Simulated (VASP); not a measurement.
# BN (Qingsongite) (Imm2) in VASP: notebook, part 2 of 2

VASP 6.6.1.

### 5 Single point, LDA (biaxial strain +1%)

INCAR

```
SYSTEM = BN
PREC     = Accurate       ! precision mode
ENCUT    = 520            ! plane-wave cutoff, eV
EDIFF    = 1E-6           ! SCF threshold, eV
ISMEAR   = 0              ! smearing method
SIGMA    = 0.01           ! smearing width, eV
LREAL    = .FALSE.        ! projectors in reciprocal space
LASPH    = .TRUE.         ! aspherical terms in the spheres
NELM     = 100            ! most SCF steps
ALGO     = Normal         ! electronic algorithm
ISIF     = 2              ! what is computed and relaxed
LWAVE    = .FALSE.        ! write WAVECAR
LCHARG   = .FALSE.        ! write CHGCAR
GGA      = CA             ! functional
NBANDS   = 11             ! bands
LUSENCCL = .FALSE.
```

KPOINTS

```
regular mesh
0
G
  8 8 8
  0 0 0
```

POSCAR

```
BN
1.0
   -1.2908764651     -1.8255749983      1.2756863270
    1.2908764651     -1.8255749983      1.2756863270
    0.0000000000      0.0000000035      2.5513726490
B N
1 1
Direct
    0.0000104801      0.0000104801     -0.0000104801
    0.7499895199      0.7499895199      0.7500104801
```

Potentials or basis: VASP PAW LDA potentials, release 64 (B, N).

The run is started by

```sh
$ cat potpaw_LDA.64/B/POTCAR potpaw_LDA.64/N/POTCAR > POTCAR
$ mpirun -np 1 vasp_std > vasp.out
```

OUTCAR:

```text
SYSTEM = BN
   PREC = Accurate
   ENCUT = 520
   EDIFF = 1E-6
   ISMEAR = 0
   LREAL = .FALSE.
   LASPH = .TRUE.
   NELM = 100
   ISIF = 2
   GGA = CA

 ion  position               nearest neighbor table
   1  0.000  0.000  1.000-   2 1.57   2 1.57   2 1.58   2 1.58
   2  0.750  0.750  0.750-   1 1.57   1 1.57   1 1.58   1 1.58

  LATTYP: Found a body centered orthorhombic cell.
 ALAT       =     2.5513726490
 B/A-ratio  =     1.0119074261
 C/A-ratio  =     1.4310532025

  Lattice vectors:

 A1 = (   1.2908764651,   1.8255749983,  -1.2756863270)
 A2 = (  -1.2908764651,   1.8255750018,   1.2756863220)
 A3 = (   1.2908764651,  -1.8255749983,   1.2756863270)

Analysis of symmetry for initial positions (statically):
=====================================================================
 Subroutine PRICEL returns:
 Original cell was already a primitive cell.

 Routine SETGRP: Setting up the symmetry group for a
 body centered orthorhombic supercell.

 Subroutine GETGRP returns: Found  4 space group operations
 (whereof  4 operations were pure point group operations)
 out of a pool of  8 trial point group operations.

The static configuration has the point symmetry C_2v.

Analysis of symmetry for dynamics (positions and initial velocities):
=====================================================================
 Subroutine PRICEL returns:
 Original cell was already a primitive cell.

 Routine SETGRP: Setting up the symmetry group for a
 body centered orthorhombic supercell.

 Subroutine GETGRP returns: Found  4 space group operations
 (whereof  4 operations were pure point group operations)
 out of a pool of  8 trial point group operations.

The dynamic configuration has the point symmetry C_2v.

 Subroutine INISYM returns: Found  4 space group operations
 (whereof  4 operations are pure point group operations),
 and found     1 'primitive' translations

[... 120 lines left out ...]
   LHFCALC =     F    Hartree Fock is set to
   AEXX    =    0.0000 exact exchange contribution
   IVDW    =     0    specifies the selected vdW correction
   LEPSILON=     F    determine dielectric tensor
   LRPA    =     F    only Hartree local field effects (RPA)
 non-spin polarized calculation
 Gauss-broadening in eV      SIGMA  =   0.01
  energy-cutoff  :      520.00
  volume of cell :       12.03
 maximum number of plane-waves:       334
   NGX =  9   NGY =  9   NGZ =  9

 number of electron       8.0000001 magnetization

 Free energy of the ion-electron system (eV)
  ---------------------------------------------------
  ext. energy  EPLUGINS =         0.00000000
  ---------------------------------------------------
  free energy    TOTEN  =       -19.38397090 eV

  energy without entropy =      -19.38397090  energy(sigma->0) =      -19.38397090

 E-fermi :   7.3690     XC(G=0): -13.0184

 val. band max:        7.2093472428   @ k =   0.0000   0.0000   0.0000
 cond. band min:      11.4540630491   @ k =   0.5000   0.0000   0.5000
 fundamental gap:      4.2447158064
 Fermi energy:         7.3689570527

 k-point     1 :       0.0000    0.0000    0.0000
  band No.  band energies     occupation
      1     -12.7019      2.00000
      2       7.1245      2.00000
      3       7.1611      2.00000
      4       7.2093      2.00000
      5      15.5944      0.00000
      6      15.7564      0.00000
      7      15.9083      0.00000
      8      17.3519      0.00000
      9      31.3168      0.00000
     10      34.5743      0.00000
     11      34.8875      0.00000
[... 309 lines left out ...]
 k-point    24 :       0.2500    0.0000    0.1250
  band No.  band energies     occupation
      1     -11.3576      2.00000
      2       2.9947      2.00000
      3       5.2016      2.00000
      4       5.7647      2.00000
      5      15.3013      0.00000
      6      18.2292      0.00000
      7      18.5105      0.00000
      8      19.5376      0.00000
      9      26.3919      0.00000
     10      32.7186      0.00000
     11      33.8200      0.00000

 [... further k-points ...]

------------------------ aborting loop because EDIFF is reached ----------------------------------------

  FORCE on cell =-STRESS in cart. coord.  units (eV):
  Direction    XX          YY          ZZ          XY          YZ          ZX
  --------------------------------------------------------------------------------------
  -------------------------------------------------------------------------------------
  Total       -1.5194196     -1.4127033     -0.7559541      0.0000000      0.0000000      0.0000000
  in kB     -202.4417423   -188.2232522   -100.7204784      0.0000000      0.0000001      0.0000000
  external PRESSURE =    -163.7951577 kB  Pullay stress =       0.0000000 kB

 VOLUME and BASIS-vectors are now :
 -----------------------------------------------------------------------------
  energy-cutoff  :      520.00
  volume of cell :       12.03
      direct lattice vectors                 reciprocal lattice vectors
    -1.290876465 -1.825574998  1.275686327    -0.387333733 -0.273886310  0.000000000
     1.290876465 -1.825574998  1.275686327     0.387333733 -0.273886310  0.000000000
     0.000000000  0.000000003  2.551372649     0.000000000  0.273886310  0.391945880

 POSITION                                       TOTAL-FORCE (eV/Angst)
 -----------------------------------------------------------------------------------
      0.00000     -0.00004      2.55137         0.000000     -0.005551      0.000000
      0.00000     -2.73832      3.82706         0.000000      0.005551     -0.000000
 -----------------------------------------------------------------------------------
    total drift:                                0.000000      0.000141     -0.000000

  FREE ENERGIE OF THE ION-ELECTRON SYSTEM (eV)
  ---------------------------------------------------
  free  energy   TOTEN  =       -19.3839709039 eV

  energy  without entropy=      -19.3839709039  energy(sigma->0) =      -19.38397090
```

Wall time 86 s (1 × NVIDIA H100 80GB with 1 thread of Intel Xeon Platinum 8481C at 2.70GHz (Sapphire Rapids), shared host); peak memory 1.1 GiB.

What came out:

```yaml
Free_energy: -19.3840 eV
Pressure: -16.4 GPa
Largest_force: 0.006 eV/Å
Band_gap_on_the_k_mesh: 4.24 eV, indirect (least direct gap 8.39 eV)
```

Forces on the atoms (eV/Å):
```
B    0.000 -0.006  0.000
N    0.000  0.006  0.000
```

Caveat: the cell differs from its parent crystal (biaxial strain +1%). A k mesh can miss the band edges.

### 6 Single point, LDA (biaxial strain +2%)

INCAR

```
ALGO = Normal
EDIFF = 1E-6
ENCUT = 520
ISIF = 2
ISMEAR = 0
LASPH = True
LCHARG = False
LREAL = False
LUSENCCL = False
LWAVE = False
NBANDS = 11
NELM = 80
PREC = Accurate
SIGMA = 0.01
```

KPOINTS

```
k-points
0
Gamma
  8 8 8
```

POSCAR

```
BN
1.0
   -1.3036574202     -1.8436499983      1.2733879749
    1.3036574202     -1.8436499983      1.2733879749
    0.0000000000      0.0000000035      2.5467759448
B N
1 1
Direct
   -0.0000656460     -0.0000656460      0.0000656460
    0.7500656460      0.7500656460      0.7499343540
```

Potentials or basis: VASP PAW LDA potentials, release 64 (B, N).

The run is started by

```sh
$ cat potpaw_LDA.64/B/POTCAR potpaw_LDA.64/N/POTCAR > POTCAR
$ mpirun -np 1 vasp_std > vasp.out
```

OUTCAR:

```text
EDIFF = 1E-6
   ENCUT = 520
   ISIF = 2
   ISMEAR = 0
   LASPH = True
   LREAL = False
   NELM = 80
   PREC = Accurate

 ion  position               nearest neighbor table
   1  1.000  1.000  0.000-   2 1.57   2 1.57   2 1.60   2 1.60
   2  0.750  0.750  0.750-   1 1.57   1 1.57   1 1.60   1 1.60

  LATTYP: Found a body centered orthorhombic cell.
 ALAT       =     2.5467759448
 B/A-ratio  =     1.0237707976
 C/A-ratio  =     1.4478305434

  Lattice vectors:

[... 522 lines left out ...]

------------------------ aborting loop because EDIFF is reached ----------------------------------------

  FORCE on cell =-STRESS in cart. coord.  units (eV):
  Direction    XX          YY          ZZ          XY          YZ          ZX
  --------------------------------------------------------------------------------------
  -------------------------------------------------------------------------------------
  Total       -2.2467587     -2.0640064     -0.7647676      0.0000000      0.0000000      0.0000000
  in kB     -294.0385805   -270.1213579   -100.0869311      0.0000000      0.0000002      0.0000000
  external PRESSURE =    -221.4156232 kB  Pullay stress =       0.0000000 kB

 VOLUME and BASIS-vectors are now :
 -----------------------------------------------------------------------------
  energy-cutoff  :      520.00
  volume of cell :       12.24
      direct lattice vectors                 reciprocal lattice vectors
    -1.303657420 -1.843649998  1.273387975    -0.383536343 -0.271201150  0.000000000
     1.303657420 -1.843649998  1.273387975     0.383536343 -0.271201150  0.000000000
     0.000000000  0.000000003  2.546775945     0.000000000  0.271201150  0.392653308

 POSITION                                       TOTAL-FORCE (eV/Angst)
 -----------------------------------------------------------------------------------
      0.00000     -3.68706      2.54678         0.000000     -0.004862      0.000000
      0.00000     -2.76572      3.82016         0.000000      0.004862     -0.000000
 -----------------------------------------------------------------------------------
    total drift:                                0.000000      0.000236     -0.000000

  FREE ENERGIE OF THE ION-ELECTRON SYSTEM (eV)
  ---------------------------------------------------
  free  energy   TOTEN  =       -19.3499234844 eV

  energy  without entropy=      -19.3499234844  energy(sigma->0) =      -19.34992348
```

stdout:

```text
[vt-gpu-og-0:06213] opal_ifinit: socket() failed with errno=97
 Offloading initialized ...    1 GPUs detected
 POSCAR found type information on POSCAR B N
 POSCAR found :  2 types and       2 ions
 scaLAPACK will be used selectively (only on CPU)
 LDA part: xc-table for (Slater(with rela. corr.)+CA(PZ))
 , standard interpolation
 POSCAR, INCAR and KPOINTS ok, starting setup
 FFT: planning ... GRIDC
 FFT: planning ... GRID_SOFT
 FFT: planning ... GRID
 WAVECAR not read
 entering main loop
```

Run time: 85 s. Hardware: 1 × NVIDIA H100 80GB with 1 thread of Intel Xeon Platinum 8481C at 2.70GHz (Sapphire Rapids), shared host; peak memory 1.1 GiB.

What came out:

* Free energy: -19.3499 eV
* Pressure: -22.1 GPa
* Largest force: 0.005 eV/Å
* Band gap on the k mesh: 4.15 eV, indirect (least direct gap 8.10 eV)

Forces in eV/Å, atoms in the order of the input:
```
B    0.000 -0.005  0.000
N    0.000  0.005  0.000
```

Caveat: the cell differs from its parent crystal (biaxial strain +2%). A k mesh can miss the band edges.

### 7 Overview

```tsv
cell	gap on the mesh (eV)	pressure (GPa)
a = 2.521, b = 2.521, c = 2.567 Å, angles 59.4, 59.4, 59.6°, 2 atoms	4.12	4.3
a = 2.565, b = 2.565, c = 2.554 Å, angles 60.1°, 2 atoms	4.29	-13.3
a = 2.547, b = 2.547, c = 2.559 Å, angles 59.9°, 2 atoms	4.30	-6.7
a = 2.574, b = 2.574, c = 2.551 Å, angles 60.3, 60.3, 60.2°, 2 atoms	4.24	-16.4
a = 2.592, b = 2.592, c = 2.547 Å, angles 60.6, 60.6, 60.4°, 2 atoms	4.15	-22.1
```

Alike in all rows: task single point; level LDA; potentials or basis VASP PAW LDA potentials, release 64 (B, N); no spin polarisation; k mesh 8 × 8 × 8; cutoff (eV) 520; smearing gaussian 0.01 eV.

Absolute energies hang on the potentials; compare differences alone.
